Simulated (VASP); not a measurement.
# BP (F-43m) in VASP: single point with r2SCANh

Aim: the single point of BP with r2SCANh.

Program: VASP 6.6.1. These are calculated values, not measurements. Logs are shortened: lines on timing, memory, paths and dates and some standing lists are left out, and cuts for length are marked.

## Step 1: The cell of the first run

Symmetry: F-43m, No. 216, cubic system. Conventional cell: a = 4.538 Å, b = 4.538 Å, c = 4.538 Å, α = 90.00°, β = 90.00°, γ = 90.00°. Within 2.6 Å of B (site symmetry -43m) lie 4 P at 1.97 Å. P (site symmetry -43m) has 4 B at 1.97 Å within 2.6 Å.

## Step 2: Single point, r2SCANh

Input file POSCAR:

```
BP
1.0
    0.0000000000      2.2690000000      2.2690000000
    2.2690000000      0.0000000000      2.2690000000
    2.2690000000      2.2690000000      0.0000000000
B P
1 1
Direct
    0.0000000000      0.0000000000      0.0000000000
    0.2500000000      0.2500000000      0.2500000000
```

Input file INCAR.step1:

```
PREC     = Accurate       # precision mode
ENCUT    = 520            # plane-wave cutoff, eV
EDIFF    = 1E-5           # SCF threshold, eV
ISMEAR   = 0              # smearing method
SIGMA    = 0.02           # smearing width, eV
LREAL    = F              # projectors in reciprocal space
LASPH    = T              # aspherical terms in the spheres
NELM     = 100            # most SCF steps
ALGO     = Normal         # electronic algorithm
ISIF     = 2              # what is computed and relaxed
LWAVE    = T              # write WAVECAR
LCHARG   = F              # write CHGCAR
NBANDS   = 11             # bands
GGA      = PE             # functional
LUSENCCL = F
```

Input file INCAR.step2:

```
PREC     = Accurate       # precision mode
ENCUT    = 520            # plane-wave cutoff, eV
EDIFF    = 1E-6           # SCF threshold, eV
ISMEAR   = 0              # smearing method
SIGMA    = 0.02           # smearing width, eV
LREAL    = F              # projectors in reciprocal space
LASPH    = T              # aspherical terms in the spheres
NELM     = 100            # most SCF steps
ALGO     = Normal         # electronic algorithm
ISIF     = 2              # what is computed and relaxed
LWAVE    = F              # write WAVECAR
LCHARG   = F              # write CHGCAR
METAGGA  = R2SCAN         # meta-GGA
LHFCALC  = T              # exact exchange
AEXX     = 0.1            # exact-exchange fraction
LMIXTAU  = T            
PRECFOCK = Normal       
NBANDS   = 11             # bands
ISTART   = 1            
LUSENCCL = F
```

Input file KPOINTS:

```
regular mesh
0
Gamma
  6 6 6
```

Potentials or basis: VASP PAW PBE potentials, release 64 (B, P).

Launch:

```console
cat potpaw_PBE.64/B/POTCAR potpaw_PBE.64/P/POTCAR > POTCAR
cp INCAR.step1 INCAR
mpirun -np 1 vasp_std > vasp.out
cp INCAR.step2 INCAR
mpirun -np 1 vasp_std > vasp.out
```

OUTCAR:

```text
PREC = Accurate
   ENCUT = 520
   EDIFF = 1E-6
   ISMEAR = 0
   LREAL = F
   LASPH = T
   NELM = 100
   ISIF = 2
   METAGGA = R2SCAN
   LHFCALC = T
   AEXX = 0.1
   PRECFOCK = Normal
   ISTART = 1

 ion  position               nearest neighbor table
   1  0.000  0.000  0.000-   2 1.97   2 1.97   2 1.97   2 1.97
   2  0.250  0.250  0.250-   1 1.97   1 1.97   1 1.97   1 1.97

  LATTYP: Found a face centered cubic cell.
 ALAT       =     4.5380000000

  Lattice vectors:

 A1 = (   0.0000000000,   2.2690000000,   2.2690000000)
 A2 = (   2.2690000000,   0.0000000000,   2.2690000000)
 A3 = (   2.2690000000,   2.2690000000,   0.0000000000)

Analysis of symmetry for initial positions (statically):
=====================================================================
 Subroutine PRICEL returns:
 Original cell was already a primitive cell.

 Routine SETGRP: Setting up the symmetry group for a
 face centered cubic supercell.

 Subroutine GETGRP returns: Found 24 space group operations
 (whereof 24 operations were pure point group operations)
 out of a pool of 48 trial point group operations.

The static configuration has the point symmetry T_d .

Analysis of symmetry for dynamics (positions and initial velocities):
=====================================================================
 Subroutine PRICEL returns:
 Original cell was already a primitive cell.

 Routine SETGRP: Setting up the symmetry group for a
 face centered cubic supercell.

 Subroutine GETGRP returns: Found 24 space group operations
 (whereof 24 operations were pure point group operations)
 out of a pool of 48 trial point group operations.

The dynamic configuration has the point symmetry T_d .

 Subroutine INISYM returns: Found 24 space group operations
 (whereof 24 operations are pure point group operations),
 and found     1 'primitive' translations

----------------------------------------------------------------------------------------

                                     Primitive cell

  volume of cell :      23.3633

  direct lattice vectors                    reciprocal lattice vectors
     0.000000000  2.269000000  2.269000000    -0.220361393  0.220361393  0.220361393
     2.269000000  0.000000000  2.269000000     0.220361393 -0.220361393  0.220361393
     2.269000000  2.269000000  0.000000000     0.220361393  0.220361393 -0.220361393

  length of vectors
     3.208850573  3.208850573  3.208850573     0.381677128  0.381677128  0.381677128

  position of ions in fractional coordinates (direct lattice)
     0.000000000  0.000000000  0.000000000
     0.250000000  0.250000000  0.250000000

  ion indices of the primitive-cell ions
   primitive index   ion index
                 1           1
                 2           2

----------------------------------------------------------------------------------------

 KPOINTS: regular mesh

Automatic generation of k-mesh.
 Grid dimensions read from file:
 generate k-points for:    6    6    6

 Generating k-lattice:

  Cartesian coordinates                     Fractional coordinates (reciprocal lattice)
    -0.036726899  0.036726899  0.036726899     0.166666667  0.000000000  0.000000000
     0.036726899 -0.036726899  0.036726899     0.000000000  0.166666667  0.000000000
     0.036726899  0.036726899 -0.036726899     0.000000000  0.000000000  0.166666667

  Length of vectors
     0.063612855  0.063612855  0.063612855

  Shift w.r.t. Gamma in fractional coordinates (k-lattice)
     0.000000000  0.000000000  0.000000000

 Subroutine IBZKPT returns following result:
 ===========================================

 Found     16 irreducible k-points:

 Following reciprocal coordinates:
            Coordinates               Weight
  0.000000  0.000000  0.000000      1.000000
  0.166667  0.000000  0.000000      8.000000
  0.333333  0.000000  0.000000      8.000000
  0.500000  0.000000  0.000000      4.000000
  0.166667  0.166667  0.000000      6.000000
  0.333333  0.166667  0.000000     24.000000
[... 8 lines left out ...]
 -0.333333  0.333333  0.166667     24.000000
 -0.333333  0.500000  0.166667     12.000000
   k-points           NKPTS =     16   k-points in BZ     NKDIM =    216   number of bands    NBANDS=     11
   number of dos      NEDOS =    301   number of ions     NIONS =      2
   total plane-waves  NPLWV =  13824
   dimension x,y,z NGX =    24 NGY =   24 NGZ =   24
   dimension x,y,z NGXF=    48 NGYF=   48 NGZF=   48
   ions per type =               1   1
   NGX,Y,Z   is equivalent  to a cutoff of  12.43, 12.43, 12.43 a.u.
   NGXF,Y,Z  is equivalent  to a cutoff of  24.87, 24.87, 24.87 a.u.
 SYSTEM =  unknown system
   PREC   = accura    normal or accurate (medium, high low for compatibility)
   ISTART =      1    job   : 0-new  1-cont  2-samecut
   ICHARG =      0    charge: 1-file 2-atom 10-const
   ISPIN  =      1    spin polarized calculation?
   LNONCOLLINEAR =      F non collinear calculations
   LSORBIT =      F    spin-orbit coupling
   LASPH  =      T    aspherical Exc in radial PAW
   ENCUT  =  520.0 eV  38.22 Ry    6.18 a.u.   5.97  5.97  5.97*2*pi/ulx,y,z
   NELM   =    100;   NELMIN=  2; NELMDL=  0     # of ELM steps
   EDIFF  = 0.1E-05   stopping-criterion for ELM
   LREAL  =      F    real-space projection
   EDIFFG = 0.1E-04   stopping-criterion for IOM
   NSW    =      0    number of steps for IOM
   IBRION =     -1    ionic relax: 0-MD 1-quasi-New 2-CG
   NFREE  =      0    steps in history (QN), initial steepest desc. (CG)
   ISIF   =      2    stress and relaxation
   ISYM   =      3    0-nonsym 1-usesym 2-fastsym
   POTIM  = 0.5000    time-step for ionic-motion
   TEBEG  =    0.0;   TEEND  =   0.0 temperature during run
   PSTRESS=    0.0 pullay stress
   NELECT =       8.0000    total number of electrons
   NUPDOWN=      -1.0000    fix difference up-down
   EMIN   =  10.00;   EMAX   =-10.00  energy-range for DOS
   EFERMI =   0.00;   METHOD = LEGACY
   ISMEAR =     0;   SIGMA  =   0.02  broadening in eV -4-tet -1-fermi 0-gaus
   EFERMI_NEDOS =   21; number of points for ismear=-14 and -15
   IALGO  =     38    algorithm
   IMIX   =      1    mixing-type and parameters
     AMIX     =   0.40;   BMIX     =  1.00
     AMIX_MAG =   1.60;   BMIX_MAG =  1.00
  volume/ion in A,a.u.               =      11.68        78.83
  Fermi-wavevector in a.u.,A,eV,Ry     =   1.145320  2.164342 17.847562  1.311759
  Thomas-Fermi vector in A             =   2.282009
   LORBIT       =      0    0 simple, 1 ext, 2 COOP (PROOUT), +10 PAW based schemes
   METAGGA = R2SCAN    functional components
   LHFCALC =     T    Hartree Fock is set to
   PRECFOCK=normal    Normal, Fast or Accurate (Low or Medium for compatibility)
   ENCUT4O =  -1.0   cutoff for four orbital integrals eV
   NKREDX  =     1    reduce k-point grid by
   NKREDY  =     1    reduce k-point grid by
   NKREDZ  =     1    reduce k-point grid by
   AEXX    =    0.1000 exact exchange contribution
   HFSCREEN=    0.0000 screening length (either q_TF or 0.3 A-1)
   HFSCREENC=   0.0000 screening length for correlation (either q_TF or 0.3 A-1)
   ENCUTFOCK=  -1.0 apply spherical cutoff to Coloumb kernel
   IVDW    =     0    specifies the selected vdW correction
   LEPSILON=     F    determine dielectric tensor
   LRPA    =     F    only Hartree local field effects (RPA)
 non-spin polarized calculation
 Gauss-broadening in eV      SIGMA  =   0.02
  energy-cutoff  :      520.00
  volume of cell :       23.36
 maximum number of plane-waves:       636
  NGX = 18; NGY = 18; NGZ = 18

 number of electron       8.0000000 magnetization

 Free energy of the ion-electron system (eV)
  ---------------------------------------------------
  ext. energy  EPLUGINS =         0.00000000
  ---------------------------------------------------
  free energy    TOTEN  =       -17.97244339 eV

  energy without entropy =      -17.97244339  energy(sigma->0) =      -17.97244339

 E-fermi :   7.2680     XC(G=0): -10.4765

 val. band max:        7.1034379468   @ k =   0.0000   0.0000   0.0000
 cond. band min:       9.1761325333   @ k =   0.5000   0.5000   0.0000
 fundamental gap:      2.0726945866
 Fermi energy:         7.2679722402

 k-point     1 :       0.0000    0.0000    0.0000
  band No.  band energies     occupation
      1      -9.7254      2.00000
      2       7.1034      2.00000
      3       7.1034      2.00000
      4       7.1034      2.00000
      5      11.3401      0.00000
      6      11.3401      0.00000
      7      11.3401      0.00000
      8      15.8044      0.00000
      9      20.0950      0.00000
     10      20.4836      0.00000
     11      20.4836      0.00000

 k-point     2 :       0.1667    0.0000    0.0000
  band No.  band energies     occupation
      1      -9.1865      2.00000
      2       4.0212      2.00000
      3       6.3818      2.00000
      4       6.3818      2.00000
      5      12.0572      0.00000
      6      12.3283      0.00000
      7      12.3283      0.00000
      8      17.1793      0.00000
      9      19.2652      0.00000
     10      19.2652      0.00000
     11      21.4046      0.00000

 k-point     3 :       0.3333    0.0000    0.0000
  band No.  band energies     occupation
      1      -7.6511      2.00000
      2      -0.2394      2.00000
      3       5.4929      2.00000
      4       5.4929      2.00000
      5      11.9597      0.00000
      6      12.9248      0.00000
      7      12.9248      0.00000
      8      18.7123      0.00000
      9      20.3478      0.00000
     10      20.3478      0.00000
     11      22.1017      0.00000
[... 155 lines left out ...]
 k-point    15 :      -0.3333    0.3333    0.1667
  band No.  band energies     occupation
      1      -4.8868      2.00000
      2      -1.8119      2.00000
      3       1.1269      2.00000
      4       2.7950      2.00000
      5      12.6037      0.00000
      6      13.8422      0.00000
      7      17.0612      0.00000
      8      17.6078      0.00000
      9      19.0178      0.00000
     10      23.6649      0.00000
     11      26.5253      0.00000

 k-point    16 :      -0.3333    0.5000    0.1667
  band No.  band energies     occupation
      1      -4.1815      2.00000
      2      -2.0033      2.00000
      3       1.3676      2.00000
      4       1.4959      2.00000
      5      11.8627      0.00000
      6      12.5045      0.00000
      7      17.6125      0.00000
      8      18.2918      0.00000
      9      21.7609      0.00000
     10      25.1197      0.00000
     11      25.3732      0.00000

------------------------ aborting loop because EDIFF is reached ----------------------------------------

  FORCE on cell =-STRESS in cart. coord.  units (eV):
  Direction    XX          YY          ZZ          XY          YZ          ZX
  --------------------------------------------------------------------------------------
  -------------------------------------------------------------------------------------
  Total       -0.2149232     -0.2149232     -0.2149232     -0.0000000      0.0000000     -0.0000000
  in kB      -14.7387380    -14.7387380    -14.7387380     -0.0000000      0.0000000     -0.0000000
  external PRESSURE =     -14.7387380 kB  Pullay stress =       0.0000000 kB

 VOLUME and BASIS-vectors are now :
 -----------------------------------------------------------------------------
  energy-cutoff  :      520.00
  volume of cell :       23.36
      direct lattice vectors                 reciprocal lattice vectors
     0.000000000  2.269000000  2.269000000    -0.220361393  0.220361393  0.220361393
     2.269000000  0.000000000  2.269000000     0.220361393 -0.220361393  0.220361393
     2.269000000  2.269000000  0.000000000     0.220361393  0.220361393 -0.220361393

 POSITION                                       TOTAL-FORCE (eV/Angst)
 -----------------------------------------------------------------------------------
      0.00000      0.00000      0.00000        -0.000000      0.000000      0.000000
      1.13450      1.13450      1.13450         0.000000     -0.000000     -0.000000
 -----------------------------------------------------------------------------------
    total drift:                                0.000000      0.000000      0.000000

  FREE ENERGIE OF THE ION-ELECTRON SYSTEM (eV)
  ---------------------------------------------------
  free  energy   TOTEN  =       -17.9724433917 eV

  energy  without entropy=      -17.9724433917  energy(sigma->0) =      -17.97244339
```

It took 14 min on 1 × NVIDIA H100 80GB with 1 thread of AMD EPYC 7R13 (Zen 3), shared host; peak memory 1.2 GiB.

Results:

```
Free energy            : -17.9724 eV
Pressure               : -1.5 GPa
Band gap on the k mesh : 2.07 eV, indirect (least direct gap 4.24 eV)
```

Caveat: the PAW data sets were made with another functional, which shifts forces and pressure a little.
